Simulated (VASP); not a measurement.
# LaSiRu (P4/nmm) in VASP: single point with r2SCAN

Aim: the single point of LaSiRu with r2SCAN.

Everything below comes from runs of VASP 6.6.1. Logs are shortened: lines on timing, memory, paths and dates and some standing lists are left out, and cuts for length are marked.

### Step 1. The cell of the first run

Symmetry: P4/nmm, No. 129, tetragonal system. Conventional cell: a = 4.204 Å, b = 4.204 Å, c = 7.066 Å, α = 90.00°, β = 90.00°, γ = 90.00°. Si (site symmetry 4mm) has 4 Ru at 2.44 Å and 4 La at 3.15 Å within 3.2 Å. Within 4.3 Å of La (site symmetry 4mm) lie 4 Ru at 3.09 Å and 6 Si at 3.15 to 3.56 Å and 8 La at 3.90 to 4.20 Å. Ru (site symmetry -4m2) has 4 Si at 2.44 Å and 4 Ru at 2.97 Å and 4 La at 3.09 Å within 3.2 Å.

### Step 2. Single point, r2SCAN

The input, POSCAR:

```
LaSiRu
1.0
    4.2041308500      0.0000000000      0.0000000000
    0.0000000000      4.2041308500      0.0000000000
    0.0000000000      0.0000000000      7.0664540900
Si La Ru
2 2 2
Direct
    0.2500000000      0.2500000000      0.1750000000
    0.7500000000      0.7500000000      0.8250000000
    0.2500000000      0.2500000000      0.6790000000
    0.7500000000      0.7500000000      0.3210000000
    0.7500000000      0.2500000000      0.0000000000
    0.2500000000      0.7500000000      0.0000000000
```

The input, INCAR.step1:

```
ALGO = Normal ; EDIFF = 1E-4
ENCUT = 520 ; GGA = PE
ISMEAR = -5 ; LASPH = True
LCHARG = False ; LREAL = False
LWAVE = True ; NBANDS = 38
NELM = 60 ; PREC = Accurate
SIGMA = 0.1
```

The input, INCAR.step2:

```
ALGO = Normal ; EDIFF = 1E-6
ENCUT = 520 ; ISIF = 2
ISMEAR = -5 ; ISTART = 1
LASPH = True ; LCHARG = True
LELF = True ; LMIXTAU = True
LREAL = False ; LVHAR = True
LWAVE = False ; METAGGA = R2SCAN
NBANDS = 38 ; NELM = 60
PREC = Accurate ; SIGMA = 0.1
```

The input, KPOINTS:

```
k-points
0
Gamma
  6 6 4
```

Potentials or basis: VASP PAW PBE potentials, release 64 (Si, La, Ru_pv).

Run with:

```sh
$ cat potpaw_PBE.64/Si/POTCAR potpaw_PBE.64/La/POTCAR potpaw_PBE.64/Ru_pv/POTCAR > POTCAR
$ cp INCAR.step1 INCAR
$ mpirun -np 1 vasp_std > vasp.out
$ cp INCAR.step2 INCAR
$ mpirun -np 1 vasp_std > vasp.out
```

OUTCAR:

```text
EDIFF = 1E-6
   ENCUT = 520
   ISIF = 2
   ISMEAR = -5
   ISTART = 1
   LASPH = True
   LREAL = False
   METAGGA = R2SCAN
   NELM = 60
   PREC = Accurate

 ion  position               nearest neighbor table
   1  0.250  0.250  0.175-   5 2.44   6 2.44   6 2.44   5 2.44   4 3.15   4 3.15   4 3.15   4 3.15

   2  0.750  0.750  0.825-   5 2.44   6 2.44   5 2.44   6 2.44   3 3.15   3 3.15   3 3.15   3 3.15

   3  0.250  0.250  0.679-   5 3.09   6 3.09   6 3.09   5 3.09   2 3.15   2 3.15   2 3.15   2 3.15

   4  0.750  0.750  0.321-   5 3.09   6 3.09   5 3.09   6 3.09   1 3.15   1 3.15   1 3.15   1 3.15

   5  0.750  0.250  0.000-   1 2.44   2 2.44   2 2.44   1 2.44   6 2.97   6 2.97   6 2.97   6 2.97
                             4 3.09   3 3.09   4 3.09   3 3.09
   6  0.250  0.750  0.000-   1 2.44   2 2.44   1 2.44   2 2.44   5 2.97   5 2.97   5 2.97   5 2.97
                             4 3.09   4 3.09   3 3.09   3 3.09

  LATTYP: Found a simple tetragonal cell.
 ALAT       =     4.2041308500
 C/A-ratio  =     1.6808359069

  Lattice vectors:

 A1 = (   4.2041308500,   0.0000000000,   0.0000000000)
 A2 = (   0.0000000000,   4.2041308500,   0.0000000000)
 A3 = (   0.0000000000,   0.0000000000,   7.0664540900)

Analysis of symmetry for initial positions (statically):
=====================================================================
 Subroutine PRICEL returns:
 Original cell was already a primitive cell.

 Routine SETGRP: Setting up the symmetry group for a
 simple tetragonal supercell.

 Subroutine GETGRP returns: Found 16 space group operations
 (whereof  4 operations were pure point group operations)
 out of a pool of 16 trial point group operations.

The static configuration has the point symmetry C_2h.
 The point group associated with its full space group is D_4h.

Analysis of symmetry for dynamics (positions and initial velocities):
=====================================================================
 Subroutine PRICEL returns:
 Original cell was already a primitive cell.

 Routine SETGRP: Setting up the symmetry group for a
 simple tetragonal supercell.

 Subroutine GETGRP returns: Found 16 space group operations
 (whereof  4 operations were pure point group operations)
 out of a pool of 16 trial point group operations.

The dynamic configuration has the point symmetry C_2h.
 The point group associated with its full space group is D_4h.

 Subroutine INISYM returns: Found 16 space group operations
 (whereof  4 operations are pure point group operations),
 and found     1 'primitive' translations

----------------------------------------------------------------------------------------

                                     Primitive cell

  volume of cell :     124.8976

  direct lattice vectors                    reciprocal lattice vectors
     4.204130850  0.000000000  0.000000000     0.237861293  0.000000000  0.000000000
     0.000000000  4.204130850  0.000000000     0.000000000  0.237861293  0.000000000
     0.000000000  0.000000000  7.066454090     0.000000000  0.000000000  0.141513691

  length of vectors
     4.204130850  4.204130850  7.066454090     0.237861293  0.237861293  0.141513691

  position of ions in fractional coordinates (direct lattice)
     0.250000000  0.250000000  0.175000000
     0.750000000  0.750000000  0.825000000
     0.250000000  0.250000000  0.679000000
     0.750000000  0.750000000  0.321000000
     0.750000000  0.250000000  0.000000000
     0.250000000  0.750000000  0.000000000

  ion indices of the primitive-cell ions
   primitive index   ion index
                 1           1
                 2           2
                 3           3
                 4           4
                 5           5
                 6           6

----------------------------------------------------------------------------------------

 KPOINTS: k-points

Automatic generation of k-mesh.
 Grid dimensions read from file:
 generate k-points for:    6    6    4

 Generating k-lattice:

  Cartesian coordinates                     Fractional coordinates (reciprocal lattice)
     0.039643549  0.000000000  0.000000000     0.166666667  0.000000000  0.000000000
     0.000000000  0.039643549  0.000000000     0.000000000  0.166666667  0.000000000
     0.000000000  0.000000000  0.035378423     0.000000000  0.000000000  0.250000000

  Length of vectors
     0.039643549  0.039643549  0.035378423

  Shift w.r.t. Gamma in fractional coordinates (k-lattice)
     0.000000000  0.000000000  0.000000000

 TETIRR: Found    216 inequivalent tetrahedra from      864

 Subroutine IBZKPT returns following result:
 ===========================================

 Found     30 irreducible k-points:

 Following reciprocal coordinates:
            Coordinates               Weight
  0.000000  0.000000  0.000000      1.000000
  0.166667  0.000000  0.000000      4.000000
  0.333333  0.000000  0.000000      4.000000
  0.500000  0.000000  0.000000      2.000000
  0.166667  0.166667  0.000000      4.000000
  0.333333  0.166667  0.000000      8.000000
[... 16 lines left out ...]
  0.333333  0.000000  0.500000      4.000000
  0.500000  0.000000  0.500000      2.000000
 [... further k-points ...]
   k-points           NKPTS =     30   k-points in BZ     NKDIM =     30   number of bands    NBANDS=     38
   number of dos      NEDOS =    301   number of ions     NIONS =      6
   total plane-waves  NPLWV =  55296
   dimension x,y,z NGX =    32 NGY =   32 NGZ =   54
   dimension x,y,z NGXF=    64 NGYF=   64 NGZF=  108
   ions per type =               2   2   2
   NGX,Y,Z   is equivalent  to a cutoff of  12.65, 12.65, 12.70 a.u.
   NGXF,Y,Z  is equivalent  to a cutoff of  25.31, 25.31, 25.41 a.u.
 SYSTEM =  unknown system
   PREC   = accura    normal or accurate (medium, high low for compatibility)
   ISTART =      1    job   : 0-new  1-cont  2-samecut
   ICHARG =      0    charge: 1-file 2-atom 10-const
   ISPIN  =      1    spin polarized calculation?
   LNONCOLLINEAR =      F non collinear calculations
   LSORBIT =      F    spin-orbit coupling
   LASPH  =      T    aspherical Exc in radial PAW
   ENCUT  =  520.0 eV  38.22 Ry    6.18 a.u.   7.82  7.82 13.14*2*pi/ulx,y,z
   NELM   =     60;   NELMIN=  2; NELMDL=  0     # of ELM steps
   EDIFF  = 0.1E-05   stopping-criterion for ELM
   LREAL  =      F    real-space projection
[... 7 lines left out ...]
   TEBEG  =    0.0;   TEEND  =   0.0 temperature during run
   PSTRESS=    0.0 pullay stress
   NELECT =      58.0000    total number of electrons
   NUPDOWN=      -1.0000    fix difference up-down
   EMIN   =  10.00;   EMAX   =-10.00  energy-range for DOS
   EFERMI =   0.00;   METHOD = LEGACY
   ISMEAR =    -5;   SIGMA  =   0.10  broadening in eV -4-tet -1-fermi 0-gaus
   EFERMI_NEDOS =   21; number of points for ismear=-14 and -15
   IALGO  =     38    algorithm
   IMIX   =      4    mixing-type and parameters
     AMIX     =   0.40;   BMIX     =  1.00
     AMIX_MAG =   1.60;   BMIX_MAG =  1.00
  volume/ion in A,a.u.               =      20.82       140.48
  Fermi-wavevector in a.u.,A,eV,Ry     =   1.267748  2.395696 21.867069  1.607184
  Thomas-Fermi vector in A             =   2.400879
   LORBIT       =      0    0 simple, 1 ext, 2 COOP (PROOUT), +10 PAW based schemes
   METAGGA = R2SCAN    functional components
   LHFCALC =     F    Hartree Fock is set to
   AEXX    =    0.0000 exact exchange contribution
   IVDW    =     0    specifies the selected vdW correction
   LEPSILON=     F    determine dielectric tensor
   LRPA    =     F    only Hartree local field effects (RPA)
 non-spin polarized calculation
 Fermi weights with tetrahedron method with Bloechl corrections
  energy-cutoff  :      520.00
  volume of cell :      124.90
 maximum number of plane-waves:      3402
 NGX is ok and might be reduce to    32
   NGX = 15   NGY = 15   NGZ = 27

 number of electron      57.9999974 magnetization

 Free energy of the ion-electron system (eV)
  ---------------------------------------------------
  ext. energy  EPLUGINS =         0.00000000
  ---------------------------------------------------
  free energy    TOTEN  =      -132.92184338 eV

  energy without entropy =     -132.92184338  energy(sigma->0) =     -132.92184338

 E-fermi :   9.4719     XC(G=0): -11.7374

 val. band max:        9.5054279955   @ k =   0.5000   0.3333   0.5000
 cond. band min:       9.4830202504   @ k =   0.3333   0.1667   0.0000
 fundamental gap:     -0.0224077451
 Fermi energy:         9.4719188831

 k-point     1 :       0.0000    0.0000    0.0000
  band No.  band energies     occupation
      1     -34.1320      2.00000
      2     -34.1320      2.00000
      3     -33.9406      2.00000
      4     -33.9206      2.00000
      5     -33.9206      2.00000
      6     -33.8849      2.00000
[... 30 lines left out ...]
     37      11.8851      0.00000
     38      12.0595      0.00000

 k-point     2 :       0.1667    0.0000    0.0000
  band No.  band energies     occupation
      1     -34.1194      2.00000
      2     -34.1180      2.00000
      3     -33.9366      2.00000
      4     -33.9364      2.00000
      5     -33.9349      2.00000
      6     -33.8884      2.00000
[... 30 lines left out ...]
     37      12.1549      0.00000
     38      12.1734      0.00000

 k-point     3 :       0.3333    0.0000    0.0000
  band No.  band energies     occupation
      1     -34.0839      2.00000
      2     -34.0796      2.00000
      3     -33.9783      2.00000
      4     -33.9739      2.00000
      5     -33.9260      2.00000
      6     -33.8981      2.00000
[... 30 lines left out ...]
     37      12.1495      0.00000
[... 781 lines left out ...]
 k-point    23 :       0.3333    0.0000    0.5000
  band No.  band energies     occupation
      1     -34.0839      2.00000
      2     -34.0796      2.00000
      3     -33.9783      2.00000
      4     -33.9739      2.00000
      5     -33.9260      2.00000
      6     -33.8981      2.00000
[... 30 lines left out ...]
     37      12.2457      0.00000
     38      12.2473      0.00000

 k-point    24 :       0.5000    0.0000    0.5000
  band No.  band energies     occupation
      1     -34.0328      2.00000
      2     -34.0328      2.00000
      3     -34.0269      2.00000
      4     -34.0269      2.00000
      5     -33.9118      2.00000
      6     -33.9118      2.00000
[... 30 lines left out ...]
     37      12.2162      0.00000
     38      12.2162      0.00000

 [... further k-points ...]

------------------------ aborting loop because EDIFF is reached ----------------------------------------

  FORCE on cell =-STRESS in cart. coord.  units (eV):
  Direction    XX          YY          ZZ          XY          YZ          ZX
  --------------------------------------------------------------------------------------
  -------------------------------------------------------------------------------------
  Total        1.9938315      1.9938315     -0.3652027      0.0000000      0.0000000      0.0000000
  in kB       25.5767318     25.5767318     -4.6847953      0.0000000      0.0000000      0.0000000
  external PRESSURE =      15.4895561 kB  Pullay stress =       0.0000000 kB

 VOLUME and BASIS-vectors are now :
 -----------------------------------------------------------------------------
  energy-cutoff  :      520.00
  volume of cell :      124.90
      direct lattice vectors                 reciprocal lattice vectors
     4.204130850  0.000000000  0.000000000     0.237861293  0.000000000  0.000000000
     0.000000000  4.204130850  0.000000000     0.000000000  0.237861293  0.000000000
     0.000000000  0.000000000  7.066454090     0.000000000  0.000000000  0.141513691

 POSITION                                       TOTAL-FORCE (eV/Angst)
 -----------------------------------------------------------------------------------
      1.05103      1.05103      1.23663         0.000000     -0.000000     -0.691127
      3.15310      3.15310      5.82982         0.000000     -0.000000      0.691127
      1.05103      1.05103      4.79812         0.000000     -0.000000      0.197497
      3.15310      3.15310      2.26833         0.000000     -0.000000     -0.197497
      3.15310      1.05103      0.00000        -0.000000      0.000000     -0.000000
      1.05103      3.15310      0.00000         0.000000      0.000000     -0.000000
 -----------------------------------------------------------------------------------
    total drift:                                0.000000     -0.000000     -0.000000

  FREE ENERGIE OF THE ION-ELECTRON SYSTEM (eV)
  ---------------------------------------------------
  free  energy   TOTEN  =      -132.9218433805 eV

  energy  without entropy=     -132.9218433805  energy(sigma->0) =     -132.92184338
```

It took 8.8 min on 1 thread of AMD EPYC 7R13 (Zen 3), shared host; peak memory 0.3 GiB.

Results:

```yaml
Free_energy: -132.9218 eV
Pressure: 1.5 GPa
Largest_force: 0.691 eV/Å
Band_gap_on_the_k_mesh: zero (bands 29 and 30 overlap by 1.08 eV)
```

Forces on the atoms (eV/Å):
```
Si   0.000  0.000 -0.691
Si   0.000  0.000  0.691
La   0.000  0.000  0.197
La   0.000  0.000 -0.197
Ru   0.000  0.000  0.000
Ru   0.000  0.000  0.000
```

Caveat: the PAW data sets were made with another functional, which shifts forces and pressure a little; spin-orbit coupling is left out, which moves the levels of the heavy elements; tetrahedron occupations give inexact forces and stress in metals.
